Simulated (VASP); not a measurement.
# CaMg (Pm-3m) in VASP: a series of runs

The runs below take CaMg through relaxation of cell and atoms, with r2SCAN.

All numbers are computed with VASP 6.6.1; they aren't measurements. Logs are shortened: lines on timing, memory, paths and dates and some standing lists are left out, and cuts for length are marked.

### 1 The cell of the first run

The structure is cubic, space group Pm-3m (No. 221). Conventional cell: a = 3.821 Å, b = 3.821 Å, c = 3.821 Å, α = 90.00°, β = 90.00°, γ = 90.00°. Ca (site symmetry m-3m) has 8 Mg at 3.31 Å and 6 Ca at 3.82 Å within 4.4 Å. Mg (site symmetry m-3m) has 8 Ca at 3.31 Å and 6 Mg at 3.82 Å within 4.4 Å.

### 2 Relaxation of cell and atoms, r2SCAN, target pressure 4 GPa, at which the enthalpy is minimised

POSCAR reads:

```
CaMg
1.0
    3.8211550756      0.0000000000      0.0000000000
    0.0000000000      3.8211550756      0.0000000000
    0.0000000000      0.0000000000      3.8211550756
Ca Mg
1 1
Direct
    0.0000000000      0.0000000000      0.0000000000
    0.5000000000      0.5000000000      0.5000000000
```

INCAR.step1 reads:

```
SYSTEM = CaMg
PREC = Accurate
ENCUT = 600
ISMEAR = 0
SIGMA = 0.1
LREAL = .False.
LASPH = .True.
NELM = 60
GGA = PE
ALGO = Normal
EDIFF = 1E-4
LWAVE = .True.
LCHARG = .False.
```

INCAR.step2 reads:

```
SYSTEM = CaMg
PREC = Accurate
ENCUT = 600
EDIFF = 1E-6
ISMEAR = 0
SIGMA = 0.1
LREAL = .False.
LASPH = .True.
NELM = 60
ALGO = Normal
ISIF = 3
LWAVE = .False.
LCHARG = .False.
METAGGA = R2SCAN
LMIXTAU = .True.
IBRION = 2
NSW = 70
EDIFFG = -0.008
PSTRESS = 40.0
ISTART = 1
```

KPOINTS reads:

```
regular mesh
0
Gamma
  10 10 10
  0 0 0
```

Potentials or basis: VASP PAW PBE potentials, release 64 (Ca_sv, Mg).

Launch:

```bash
$ cat potpaw_PBE.64/Ca_sv/POTCAR potpaw_PBE.64/Mg/POTCAR > POTCAR
$ cp INCAR.step1 INCAR
$ mpirun -np 1 vasp_std > vasp.out
$ cp INCAR.step2 INCAR
$ mpirun -np 1 vasp_std > vasp.out
```

OUTCAR:

```text
SYSTEM = CaMg
   PREC = Accurate
   ENCUT = 600
   EDIFF = 1E-6
   ISMEAR = 0
   LREAL = .False.
   LASPH = .True.
   NELM = 60
   ISIF = 3
   METAGGA = R2SCAN
   IBRION = 2
   NSW = 70
   EDIFFG = -0.008
   PSTRESS = 40.0
   ISTART = 1

 ion  position               nearest neighbor table
   1  0.000  0.000  0.000-   2 3.31   2 3.31   2 3.31   2 3.31   2 3.31   2 3.31   2 3.31   2 3.31

   2  0.500  0.500  0.500-   1 3.31   1 3.31   1 3.31   1 3.31   1 3.31   1 3.31   1 3.31   1 3.31

  LATTYP: Found a simple cubic cell.
 ALAT       =     3.8211550756

  Lattice vectors:

 A1 = (   3.8211550756,   0.0000000000,   0.0000000000)
 A2 = (   0.0000000000,   3.8211550756,   0.0000000000)
 A3 = (   0.0000000000,   0.0000000000,   3.8211550756)

Analysis of symmetry for initial positions (statically):
=====================================================================
 Subroutine PRICEL returns:
 Original cell was already a primitive cell.

 Routine SETGRP: Setting up the symmetry group for a
 simple cubic supercell.

 Subroutine GETGRP returns: Found 48 space group operations
 (whereof 48 operations were pure point group operations)
 out of a pool of 48 trial point group operations.

The static configuration has the point symmetry O_h .

Analysis of symmetry for dynamics (positions and initial velocities):
=====================================================================
 Subroutine PRICEL returns:
 Original cell was already a primitive cell.

 Routine SETGRP: Setting up the symmetry group for a
 simple cubic supercell.

 Subroutine GETGRP returns: Found 48 space group operations
 (whereof 48 operations were pure point group operations)
 out of a pool of 48 trial point group operations.

The dynamic configuration has the point symmetry O_h .

 Subroutine INISYM returns: Found 48 space group operations
 (whereof 48 operations are pure point group operations),
 and found     1 'primitive' translations

----------------------------------------------------------------------------------------

                                     Primitive cell

  volume of cell :      55.7935

  direct lattice vectors                    reciprocal lattice vectors
     3.821155076  0.000000000  0.000000000     0.261700973  0.000000000  0.000000000
     0.000000000  3.821155076  0.000000000     0.000000000  0.261700973  0.000000000
     0.000000000  0.000000000  3.821155076     0.000000000  0.000000000  0.261700973

  length of vectors
     3.821155076  3.821155076  3.821155076     0.261700973  0.261700973  0.261700973

  position of ions in fractional coordinates (direct lattice)
     0.000000000  0.000000000  0.000000000
     0.500000000  0.500000000  0.500000000

  ion indices of the primitive-cell ions
   primitive index   ion index
                 1           1
                 2           2

----------------------------------------------------------------------------------------

 KPOINTS: regular mesh

Automatic generation of k-mesh.
 Grid dimensions read from file:
 generate k-points for:   10   10   10

 Generating k-lattice:

  Cartesian coordinates                     Fractional coordinates (reciprocal lattice)
     0.026170097  0.000000000  0.000000000     0.100000000  0.000000000  0.000000000
     0.000000000  0.026170097  0.000000000     0.000000000  0.100000000  0.000000000
     0.000000000  0.000000000  0.026170097     0.000000000  0.000000000  0.100000000

  Length of vectors
     0.026170097  0.026170097  0.026170097

  Shift w.r.t. Gamma in fractional coordinates (k-lattice)
     0.000000000  0.000000000  0.000000000

 Subroutine IBZKPT returns following result:
 ===========================================

 Found     56 irreducible k-points:

 Following reciprocal coordinates:
            Coordinates               Weight
  0.000000  0.000000  0.000000      1.000000
  0.100000  0.000000  0.000000      6.000000
  0.200000  0.000000  0.000000      6.000000
  0.300000  0.000000  0.000000      6.000000
  0.400000  0.000000  0.000000      6.000000
  0.500000  0.000000  0.000000      3.000000
[... 16 lines left out ...]
  0.200000  0.100000  0.100000     24.000000
  0.300000  0.100000  0.100000     24.000000
 [... further k-points ...]
   k-points           NKPTS =     56   k-points in BZ     NKDIM =     56   number of bands    NBANDS=     10
   number of dos      NEDOS =    301   number of ions     NIONS =      2
   total plane-waves  NPLWV =  32768
   dimension x,y,z NGX =    32 NGY =   32 NGZ =   32
   dimension x,y,z NGXF=    64 NGYF=   64 NGZF=   64
   ions per type =               1   1
   NGX,Y,Z   is equivalent  to a cutoff of  13.92, 13.92, 13.92 a.u.
   NGXF,Y,Z  is equivalent  to a cutoff of  27.84, 27.84, 27.84 a.u.
 SYSTEM =  CaMg
   PREC   = accura    normal or accurate (medium, high low for compatibility)
   ISTART =      1    job   : 0-new  1-cont  2-samecut
   ICHARG =      0    charge: 1-file 2-atom 10-const
   ISPIN  =      1    spin polarized calculation?
   LNONCOLLINEAR =      F non collinear calculations
   LSORBIT =      F    spin-orbit coupling
   LASPH  =      T    aspherical Exc in radial PAW
   ENCUT  =  600.0 eV  44.10 Ry    6.64 a.u.   7.63  7.63  7.63*2*pi/ulx,y,z
   NELM   =     60;   NELMIN=  2; NELMDL=  0     # of ELM steps
   EDIFF  = 0.1E-05   stopping-criterion for ELM
   LREAL  =      F    real-space projection
   EDIFFG = -.8E-02   stopping-criterion for IOM
   NSW    =     70    number of steps for IOM
   IBRION =      2    ionic relax: 0-MD 1-quasi-New 2-CG
   NFREE  =      1    steps in history (QN), initial steepest desc. (CG)
   ISIF   =      3    stress and relaxation
   ISYM   =      2    0-nonsym 1-usesym 2-fastsym
   POTIM  = 0.5000    time-step for ionic-motion
   TEBEG  =    0.0;   TEEND  =   0.0 temperature during run
   PSTRESS=   40.0 pullay stress
   NELECT =      12.0000    total number of electrons
   NUPDOWN=      -1.0000    fix difference up-down
   EMIN   =  10.00;   EMAX   =-10.00  energy-range for DOS
   EFERMI =   0.00;   METHOD = LEGACY
   ISMEAR =     0;   SIGMA  =   0.10  broadening in eV -4-tet -1-fermi 0-gaus
   EFERMI_NEDOS =   21; number of points for ismear=-14 and -15
   IALGO  =     38    algorithm
   IMIX   =      4    mixing-type and parameters
     AMIX     =   0.40;   BMIX     =  1.00
     AMIX_MAG =   1.60;   BMIX_MAG =  1.00
  volume/ion in A,a.u.               =      27.90       188.26
  Fermi-wavevector in a.u.,A,eV,Ry     =   0.980861  1.853558 13.089993  0.962087
  Thomas-Fermi vector in A             =   2.111823
   LORBIT       =      0    0 simple, 1 ext, 2 COOP (PROOUT), +10 PAW based schemes
   METAGGA = R2SCAN    functional components
   LHFCALC =     F    Hartree Fock is set to
   AEXX    =    0.0000 exact exchange contribution
   IVDW    =     0    specifies the selected vdW correction
   LEPSILON=     F    determine dielectric tensor
   LRPA    =     F    only Hartree local field effects (RPA)
 conjugate gradient relaxation of ions
 non-spin polarized calculation
 Gauss-broadening in eV      SIGMA  =   0.10
  energy-cutoff  :      600.00
  volume of cell :       55.79
 maximum number of plane-waves:      1876
 NGX is ok and might be reduce to    32
   NGX = 15   NGY = 15   NGZ = 15

--------------------------------------- Ionic step        1  -------------------------------------------

 number of electron      11.9999999 magnetization

 Free energy of the ion-electron system (eV)
  ---------------------------------------------------
  ext. energy  EPLUGINS =         0.00000000
  ---------------------------------------------------
  free energy    TOTEN  =       -11.26643396 eV

  energy without entropy =      -11.25829077  energy(sigma->0) =      -11.26236236

------------------------ aborting loop because EDIFF is reached ----------------------------------------

  FORCE on cell =-STRESS in cart. coord.  units (eV):
  Direction    XX          YY          ZZ          XY          YZ          ZX
  --------------------------------------------------------------------------------------
  -------------------------------------------------------------------------------------
  Total        1.3234404      1.3234404      1.3234404      0.0000000      0.0000000     -0.0000000
  in kB       38.0041460     38.0041460     38.0041460      0.0000000      0.0000000     -0.0000000
  external PRESSURE =      -1.9958540 kB  Pullay stress =      40.0000000 kB

 VOLUME and BASIS-vectors are now :
 -----------------------------------------------------------------------------
  energy-cutoff  :      600.00
  volume of cell :       55.79
      direct lattice vectors                 reciprocal lattice vectors
     3.821155076  0.000000000  0.000000000     0.261700973  0.000000000  0.000000000
     0.000000000  3.821155076  0.000000000     0.000000000  0.261700973  0.000000000
     0.000000000  0.000000000  3.821155076     0.000000000  0.000000000  0.261700973

 POSITION                                       TOTAL-FORCE (eV/Angst)
 -----------------------------------------------------------------------------------
      0.00000      0.00000      0.00000         0.000000      0.000000      0.000000
      1.91058      1.91058      1.91058         0.000000      0.000000      0.000000
 -----------------------------------------------------------------------------------
    total drift:                                0.000000      0.000000      0.000000

  FREE ENERGIE OF THE ION-ELECTRON SYSTEM (eV)
  ---------------------------------------------------
  free  energy   TOTEN  =       -11.2664339619 eV

  energy  without entropy=      -11.2582907654  energy(sigma->0) =      -11.26236236

  enthalpy is  TOTEN    =        -9.8734907908 eV   P V=        1.3929431711

--------------------------------------- Ionic step        2  -------------------------------------------

 number of electron      11.9999998 magnetization

 Free energy of the ion-electron system (eV)
  ---------------------------------------------------
  ext. energy  EPLUGINS =         0.00000000
  ---------------------------------------------------
  free energy    TOTEN  =       -11.25963269 eV

  energy without entropy =      -11.25160878  energy(sigma->0) =      -11.25562073

 E-fermi :   2.6688     XC(G=0):  -9.0701

 val. band max:        2.6545985074   @ k =   0.5000   0.4000   0.2000
 cond. band min:       2.6773239074   @ k =   0.5000   0.4000   0.1000
 fundamental gap:      0.0227254000
 Fermi energy:         2.6687768915

 k-point     1 :       0.0000    0.0000    0.0000
  band No.  band energies     occupation
      1     -40.2321      2.00000
      2     -20.3359      2.00000
      3     -20.3359      2.00000
      4     -20.3359      2.00000
      5      -3.0409      2.00000
      6       3.8514      0.00000
      7       3.8514      0.00000
      8       7.3036      0.00000
      9       7.3036      0.00000
     10       7.3036      0.00000

 k-point     2 :       0.1000    0.0000    0.0000
  band No.  band energies     occupation
      1     -40.2314      2.00000
      2     -20.3469      2.00000
      3     -20.3349      2.00000
      4     -20.3349      2.00000
      5      -2.9198      2.00000
      6       3.6527      0.00000
      7       3.9222      0.00000
      8       6.7431      0.00000
      9       6.7431      0.00000
     10       7.2677      0.00000
[... 274 lines left out ...]
 k-point    24 :       0.3000    0.1000    0.1000
  band No.  band energies     occupation
      1     -40.2260      2.00000
      2     -20.4083      2.00000
      3     -20.3392      2.00000
      4     -20.3382      2.00000
      5      -1.7659      2.00000
      6       2.1535      2.00000
      7       4.1706      0.00000
      8       5.5163      0.00000
      9       5.6330      0.00000
     10       6.9458      0.00000

 [... further k-points ...]

------------------------ aborting loop because EDIFF is reached ----------------------------------------

  FORCE on cell =-STRESS in cart. coord.  units (eV):
  Direction    XX          YY          ZZ          XY          YZ          ZX
  --------------------------------------------------------------------------------------
  -------------------------------------------------------------------------------------
  Total        1.3774592      1.3774592      1.3774592      0.0000000      0.0000000     -0.0000000
  in kB       39.7549722     39.7549722     39.7549722      0.0000000      0.0000000     -0.0000000
  external PRESSURE =      -0.2450278 kB  Pullay stress =      40.0000000 kB

 VOLUME and BASIS-vectors are now :
 -----------------------------------------------------------------------------
  energy-cutoff  :      600.00
  volume of cell :       55.51
      direct lattice vectors                 reciprocal lattice vectors
     3.814748912  0.000000000 -0.000000000     0.262140451  0.000000000  0.000000000
     0.000000000  3.814748912  0.000000000     0.000000000  0.262140451  0.000000000
     0.000000000  0.000000000  3.814748912     0.000000000  0.000000000  0.262140451

 POSITION                                       TOTAL-FORCE (eV/Angst)
 -----------------------------------------------------------------------------------
      0.00000      0.00000      0.00000         0.000000      0.000000      0.000000
      1.90737      1.90737      1.90737         0.000000      0.000000      0.000000
 -----------------------------------------------------------------------------------
    total drift:                                0.000000      0.000000      0.000000

  FREE ENERGIE OF THE ION-ELECTRON SYSTEM (eV)
  ---------------------------------------------------
  free  energy   TOTEN  =       -11.2596326877 eV

  energy  without entropy=      -11.2516087761  energy(sigma->0) =      -11.25562073

  enthalpy is  TOTEN    =        -9.8736835827 eV   P V=        1.3859491050

 reached required accuracy - stopping structural energy minimisation
```

Wall time 1.7 min (1 thread of AMD EPYC 9R45 (Zen 5), shared host); peak memory 0.2 GiB.

Results:

- Free energy: -11.2596 eV
- Relaxed volume: 27.76 Å³/atom
- Relaxed cell: a = 3.815 Å, b = 3.815 Å, c = 3.815 Å, α = 90.00°, β = 90.00°, γ = 90.00°
- Space group after relaxing (to 0.1 Å): Pm-3m (No. 221)
- Energy change on relaxing (the run minimises the enthalpy): +3.4 meV/atom
- Ionic steps: 2
- Pressure after relaxing: 4.0 GPa
- Band gap on the k mesh: zero (bands 6 and 7 overlap by 1.57 eV)

The path:
| step | energy change (eV) | largest force (eV/Å) | pressure (GPa) | volume (Å³) |
| --- | --- | --- | --- | --- |
| 1 | 0.0000 | 0.0000 | 3.80 | 55.79 |
| 2 | 0.0068 | 0.0000 | 3.98 | 55.51 |

Final structure:
```yaml
crystal:
  lattice:
    - [3.81475, 0.00000, 0.00000]
    - [0.00000, 3.81475, 0.00000]
    - [0.00000, 0.00000, 3.81475]
  atoms:
    - { symbol: Ca, position: [0.00000, 0.00000, 0.00000] }
    - { symbol: Mg, position: [0.50000, 0.50000, 0.50000] }
```

Caveat: the cell is relaxed towards a set pressure, so the run minimises the enthalpy, not the energy; the PAW data sets were made with another functional, which shifts forces and pressure a little.

### 3 Relaxation of cell and atoms, r2SCAN, target pressure 50 GPa, at which the enthalpy is minimised

This run uses another cell than the first one, of 18.62 Å³/atom.

POSCAR reads:

```
CaMg
1.0
    3.3392119484      0.0000000000      0.0000000000
    0.0000000000      3.3392119484      0.0000000000
    0.0000000000      0.0000000000      3.3392119484
Ca Mg
1 1
Direct
    0.0000000000      0.0000000000      0.0000000000
    0.5000000000      0.5000000000      0.5000000000
```

INCAR.step1 reads:

```
PREC = Accurate
ENCUT = 600
ISMEAR = 0
SIGMA = 0.1
LREAL = F
LASPH = T
NELM = 80
GGA = PE
ALGO = Normal
EDIFF = 1E-4
LWAVE = T
LCHARG = F
```

INCAR.step2 reads:

```
PREC = Accurate
ENCUT = 600
EDIFF = 1E-7
ISMEAR = 0
SIGMA = 0.1
LREAL = F
LASPH = T
NELM = 80
ALGO = Normal
ISIF = 3
LWAVE = F
LCHARG = F
METAGGA = R2SCAN
LMIXTAU = T
IBRION = 2
NSW = 70
EDIFFG = -0.008
PSTRESS = 500.0
ISTART = 1
```

KPOINTS reads:

```
regular mesh
0
Gamma
  12 12 12
```

Potentials or basis: VASP PAW PBE potentials, release 64 (Ca_sv, Mg).

Launch:

```bash
$ cat potpaw_PBE.64/Ca_sv/POTCAR potpaw_PBE.64/Mg/POTCAR > POTCAR
$ cp INCAR.step1 INCAR
$ mpirun -np 1 vasp_std > vasp.out
$ cp INCAR.step2 INCAR
$ mpirun -np 1 vasp_std > vasp.out
```

Run time: 5.3 min. Hardware: 1 thread of AMD EPYC 9R45 (Zen 5), shared host; peak memory 0.18 GiB.

The run converged. Its results:

```yaml
Free_energy: -8.4573 eV
Relaxed_volume: 16.60 Å³/atom
Relaxed_cell: a = 3.214 Å, b = 3.214 Å, c = 3.214 Å, α = 90.00°, β = 90.00°, γ = 90.00°
Space_group_after_relaxing_to_0.1_Å: Pm-3m (No. 221)
Energy_change_on_relaxing_the_run_minimises_the_enthalpy: +521.2 meV/atom
Ionic_steps: 4
Pressure_after_relaxing: 50.0 GPa
Band_gap_on_the_k_mesh: zero (bands 6 and 7 overlap by 1.93 eV)
```

Step by step:
| step | energy change (eV) | largest force (eV/Å) | pressure (GPa) | volume (Å³) |
| --- | --- | --- | --- | --- |
| 1 | 0.0000 | 0.0000 | 33.75 | 37.23 |
| 2 | 3.1695 | 0.0000 | 82.74 | 27.96 |
| 3 | 0.9829 | 0.0000 | 49.05 | 33.38 |
| 4 | 1.0424 | 0.0000 | 49.98 | 33.19 |

Final structure:
```
Ca Mg
1.0
     3.21369    0.00000    0.00000
     0.00000    3.21369    0.00000
     0.00000    0.00000    3.21369
Ca Mg
1 1
Direct
  0.00000 0.00000 0.00000
  0.50000 0.50000 0.50000
```

Levels at points of the mesh, in eV from the Fermi level:
```csv
k point,band 3,band 4,band 5,band 6,band 7,band 8,band 9,band 10
"(0.00, 0.00, 0.00)",-21.94,-21.94,-6.94,0.34,0.34,6.04,6.04,6.04
"(0.50, 0.00, 0.00)",-21.88,-21.88,-3.15,-2.88,1.92,3.26,3.26,6.45
"(0.50, 0.50, 0.00)",-22.47,-21.82,-2.89,0.56,0.56,0.71,3.89,3.89
"(0.50, 0.50, 0.50)",-22.37,-22.37,-1.34,-1.34,-1.34,5.23,5.61,5.61
```

Caveat: the cell is relaxed towards a set pressure, so the run minimises the enthalpy, not the energy; the PAW data sets were made with another functional, which shifts forces and pressure a little.

The gap in the log of VASP goes by the Fermi energy; the results here count the filled bands.